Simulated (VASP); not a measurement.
# Tb: a series over U, part 3 of 3

Wanted: how far the results for Tb hang on the Hubbard correction. The start is a cell from a database of measured crystal structures.

VASP 6.6.1, plane waves and PAW; the level of theory is named at each step.

Still holding for the runs below: The magnetic state follows from one typed start and may not be the lowest. The k-mesh is coarse for a metal. DFT+U on an f shell has many metastable occupations, and no search among them was made.

So far, largest spin moment in the PAW sphere (μB): step 2 (series over U, start order fm, U 0, r2SCAN) 6.06; step 5 (series over U, start order AFM, U 1, r2SCAN, DFT+U) 6.08; step 7 (series over U, start order AFM, U 2, r2SCAN, DFT+U) 6.10.

## Step 9: Series over U, start order AFM, U 5

This step: r2SCAN, DFT+U (Tb f 5 eV), spin-polarised from an antiferromagnetic start; plane waves and PAW (Tb) (VASP 6.6.1).

Contents of INCAR:

```
SYSTEM = Tb
PREC = Accurate
ENCUT = 410
EDIFF = 1E-06
NELM = 150
ISMEAR = 0
SIGMA = 0.05
LREAL = .FALSE.
ALGO = Normal
METAGGA = R2SCAN
LASPH = .TRUE.
NBANDS = 30
ISPIN = 2
MAGMOM = 6 -6
LDAU = .TRUE.
LDAUTYPE = 2
LDAUL = 3
LDAUU = 5
LDAUJ = 0
LDAUPRINT = 1
LMAXMIX = 6
AMIX = 0.2
BMIX = 1E-04
AMIX_MAG = 0.8
BMIX_MAG = 1E-04
LORBIT = 11
LWAVE = .FALSE.
LCHARG = .FALSE.
NEDOS = 1200
```

Contents of POSCAR:

```
Tb
1.0
    3.6010000000      0.0000000000      0.0000000000
   -1.8005000000      3.1185574790      0.0000000000
    0.0000000000      0.0000000000      5.6936000000
Tb
2
Direct
    0.6666666667      0.3333333333      0.7500000000
    0.3333333333      0.6666666667      0.2500000000
```

Contents of KPOINTS:

```
Automatic mesh
0
Gamma
6 6 3
0 0 0
```

Potentials, in the order of the species: Tb (PBE family, release 64).

Command:

```
> mpirun -np 1 vasp_std
```

What it wrote:

```text
[... set-up lines as in an earlier step ...]
 entering main loop
       N       E                     dE             d eps       ncg     rms          rms(c)
DAV:   1     0.202293086549E+03    0.20229E+03   -0.11851E+04  2320   0.476E+03
DAV:   2    -0.245570952498E+02   -0.22685E+03   -0.20902E+03  2066   0.462E+02
DAV:   3    -0.714170495447E+02   -0.46860E+02   -0.45352E+02  2498   0.168E+02
DAV:   4    -0.806904185986E+02   -0.92734E+01   -0.92129E+01  3328   0.604E+01
[...]
DAV:  70    -0.769636431971E+02    0.39456E-05   -0.47479E-06  2176   0.348E-02    0.197E-01
DAV:  71    -0.769636448230E+02   -0.16259E-05   -0.68048E-07  1064   0.109E-02    0.157E-01
DAV:  72    -0.769636449566E+02   -0.13359E-06   -0.76685E-07  1214   0.102E-02
   1 F= -.76963645E+02 E0= -.76962390E+02  d E =-.251038E-02  mag=    -0.0000
```

The job ended after 9 min (1 MPI rank of Intel Xeon Platinum 8259CL at 2.50GHz (Skylake/Cascade Lake), shared host; peak memory 0.21 GiB).

From OUTCAR (step 9):

```text
  Total        0.0628616      0.0628616      0.4426063      0.0000000      0.0000000      0.0000000
  in kB        1.5751883      1.5751883     11.0908384      0.0000000      0.0000000      0.0000000
  external PRESSURE =       4.7470716 kB  Pullay stress =       0.0000000 kB

  FREE ENERGIE OF THE ION-ELECTRON SYSTEM (eV)
  ---------------------------------------------------
  free  energy   TOTEN  =       -76.9636449566 eV

  energy  without entropy=      -76.9611345805  energy(sigma->0) =      -76.96238977

 magnetization (x)
# of ion       s       p       d       f       tot
--------------------------------------------------
    1        0.006  -0.061   0.225   5.950   6.120
    2       -0.006   0.061  -0.225  -5.950  -6.120
--------------------------------------------------
tot          0.000   0.000   0.000   0.000   0.000

[... 3 parts as in an earlier step ...]

[... 1 further part left out ...]
[key lines of the parts left out:]
E-fermi :   3.0441
```

Energy at zero smearing: -76.96239 eV.

The run ends at a pressure of 0.47 GPa.

## Step 10: Series over U, start order fm, U 6

This step: r2SCAN, DFT+U (Tb f 6 eV), spin-polarised from a ferromagnetic start; plane waves and PAW (Tb) (VASP 6.6.1).

INCAR: that of step 9 with these lines changed.

```diff
@@ -13,8 +13,8 @@
 ISPIN = 2
-MAGMOM = 6 -6
+MAGMOM = 6 6
 LDAU = .TRUE.
-LDAUTYPE = 2
+LDAUTYPE = 4
 LDAUL = 3
-LDAUU = 5
-LDAUJ = 0
+LDAUU = 6
+LDAUJ = 0.9
 LDAUPRINT = 1
```

POSCAR is that of step 9.

KPOINTS is that of step 9.

Command:

```
> mpirun -np 1 vasp_std
```

What it wrote:

```text
[... set-up lines as in an earlier step ...]
 entering main loop
       N       E                     dE             d eps       ncg     rms          rms(c)
DAV:   1     0.204926010876E+03    0.20493E+03   -0.11965E+04  2296   0.487E+03
DAV:   2    -0.156619885281E+02   -0.22059E+03   -0.20035E+03  2212   0.409E+02
DAV:   3    -0.612652699030E+02   -0.45603E+02   -0.42933E+02  2600   0.154E+02
DAV:   4    -0.697289611198E+02   -0.84637E+01   -0.84009E+01  3300   0.549E+01
[...]
DAV:  46    -0.651777154136E+02   -0.71039E-04   -0.77323E-08   984   0.439E-03    0.191E-03
DAV:  47    -0.651777327390E+02   -0.17325E-04   -0.66648E-08   984   0.344E-03    0.329E-03
DAV:  48    -0.651777317533E+02    0.98569E-06   -0.46812E-08   984   0.317E-03
   1 F= -.65177732E+02 E0= -.65176852E+02  d E =-.175875E-02  mag=    11.9706
```

The job ended after 5.5 min (1 MPI rank; peak memory 0.21 GiB).

Parts of OUTCAR (step 10):

```text
  Total       -1.0032240     -1.0032240     -1.5282403      0.0000000      0.0000000     -0.0000000
  in kB      -25.1388061    -25.1388061    -38.2946772      0.0000000      0.0000000     -0.0000000
  external PRESSURE =     -29.5240965 kB  Pullay stress =       0.0000000 kB

  FREE ENERGIE OF THE ION-ELECTRON SYSTEM (eV)
  ---------------------------------------------------
  free  energy   TOTEN  =       -65.1777317533 eV

  energy  without entropy=      -65.1759730072  energy(sigma->0) =      -65.17685238

 magnetization (x)
# of ion       s       p       d       f       tot
--------------------------------------------------
    1        0.004   0.002   0.005   5.926   5.937
    2        0.004   0.002   0.005   5.926   5.937
--------------------------------------------------
tot          0.008   0.004   0.010  11.853  11.874

[... 3 parts as in an earlier step ...]

[... 1 further part left out ...]
[key lines of the parts left out:]
E-fermi :   2.9218
```

Energy at zero smearing: -65.17685 eV.

The run ends at a pressure of -2.95 GPa.

## Step 11: Series over U, start order AFM, U 6

This step: r2SCAN, DFT+U (Tb f 6 eV), spin-polarised from an antiferromagnetic start; plane waves and PAW (Tb) (VASP 6.6.1).

INCAR: that of step 10 with these lines changed.

```diff
@@ -13,3 +13,3 @@
 ISPIN = 2
-MAGMOM = 6 6
+MAGMOM = 6 -6
 LDAU = .TRUE.
```

POSCAR is that of step 10.

KPOINTS is that of step 10.

Command:

```
> mpirun -np 1 vasp_std
```

What it wrote:

```text
[... set-up lines as in an earlier step ...]
 entering main loop
       N       E                     dE             d eps       ncg     rms          rms(c)
DAV:   1     0.201177745623E+03    0.20118E+03   -0.11863E+04  2312   0.475E+03
DAV:   2    -0.155386038339E+02   -0.21672E+03   -0.20147E+03  2062   0.418E+02
DAV:   3    -0.590603593242E+02   -0.43522E+02   -0.41505E+02  2422   0.157E+02
DAV:   4    -0.695009715507E+02   -0.10441E+02   -0.10362E+02  3324   0.610E+01
[...]
DAV:  51    -0.651803212894E+02    0.28573E-04   -0.19750E-08   948   0.226E-03    0.102E-02
DAV:  52    -0.651803132898E+02    0.79996E-05   -0.23217E-08   948   0.225E-03    0.484E-03
DAV:  53    -0.651803127122E+02    0.57758E-06   -0.16543E-08   948   0.207E-03
   1 F= -.65180313E+02 E0= -.65178957E+02  d E =-.271110E-02  mag=    -0.0000
```

Run time: 6.3 min. Hardware: 1 MPI rank; peak memory 0.21 GiB.

OUTCAR, selected parts (step 11):

```text
  Total       -1.0090373     -1.0090373     -1.5447806      0.0000000      0.0000000      0.0000000
  in kB      -25.2844774    -25.2844774    -38.7091423      0.0000000      0.0000000      0.0000000
  external PRESSURE =     -29.7593657 kB  Pullay stress =       0.0000000 kB

 POSITION                                       TOTAL-FORCE (eV/Angst)
 -----------------------------------------------------------------------------------
      1.80050      1.03952      4.27020        -0.000000     -0.000000      0.000000
     -0.00000      2.07904      1.42340         0.000000      0.000000      0.000000
 -----------------------------------------------------------------------------------
    total drift:                               -0.000000      0.000000     -0.000000

  FREE ENERGIE OF THE ION-ELECTRON SYSTEM (eV)
  ---------------------------------------------------
  free  energy   TOTEN  =       -65.1803127122 eV

  energy  without entropy=      -65.1776016096  energy(sigma->0) =      -65.17895716

 magnetization (x)
# of ion       s       p       d       f       tot
--------------------------------------------------
    1        0.004   0.000   0.004   5.926   5.934
    2       -0.004  -0.000  -0.004  -5.926  -5.934
--------------------------------------------------
tot          0.000   0.000   0.000  -0.000  -0.000

[... 2 parts as in an earlier step ...]

[... 1 further part left out ...]
[key lines of the parts left out:]
E-fermi :   2.9082
```

The density of states holds every band computed, so its fall toward the upper end of the range is no gap.

Energy at zero smearing: -65.17896 eV.

## Step 12: Summary

This step: DFT+U series, r2SCAN; plane waves and PAW (VASP 6.6.1).

Derived from the runs above.

Energies at different U are not comparable. U series, by row:

```
U (eV)  J (eV)  LDAUTYPE  start  energy (eV/atom)  mean moment (μB)  gap on the mesh (eV)  pressure (GPa)
     0       0         -     fm            -38.78             6.064                     0          0.8308
     1       0         2     fm             -38.7             6.138                     0          0.7471
     1       0         2    afm            -38.69             6.078                     0         -0.3158
     2       0         2     fm            -38.64             6.154                     0          0.7655
     2       0         2    afm            -38.62             6.103                     0        -0.01444
     5       0         2    afm            -38.48              6.12                     0          0.4747
     6     0.9         4     fm            -32.59             5.937                     0          -2.952
     6     0.9         4    afm            -32.59             5.934                     0          -2.976
```

## Step 13: Outcome

```
U = 0 eV, J = 0 eV, fm start    : mean size of the moments 6.06 μB
U = 1 eV, J = 0 eV, fm start    : mean size of the moments 6.14 μB
U = 1 eV, J = 0 eV, afm start   : mean size of the moments 6.08 μB
U = 2 eV, J = 0 eV, fm start    : mean size of the moments 6.15 μB
U = 2 eV, J = 0 eV, afm start   : mean size of the moments 6.10 μB
U = 5 eV, J = 0 eV, afm start   : mean size of the moments 6.12 μB
U = 6 eV, J = 0.9 eV, fm start  : mean size of the moments 5.94 μB
U = 6 eV, J = 0.9 eV, afm start : mean size of the moments 5.93 μB
```

**Reading.** For the ferromagnetic start without J, from U = 0 to 2 eV the mean moment goes from 6.06 to 6.15 μB, the cell stays metallic, and the pressure goes from 0.8 to 0.8 GPa. A jump between neighbouring rows can also mean that the runs ended in different spin or orbital states. U acts inside the PAW spheres, so the same number means something else in a code with other projectors.

[Lines on the potential files, build, host, timing and source positions are cut from VASP's logs without a mark.]

[Logs are printed without paths, hosts, clocks, repeated set-up lines and the standing remarks that a program may print on its own settings, such as how far it seeks lower states.]

[Hosts, paths, dates, database ids (printed as entryN), source tags and the programs' standing remarks are cut or masked in the printed files.]

[In band tables of VASP the shares of atoms and orbitals are scaled to a sum of 1 inside the atoms' spheres.]

[Runs that stopped without an error message from VASP are left out.]
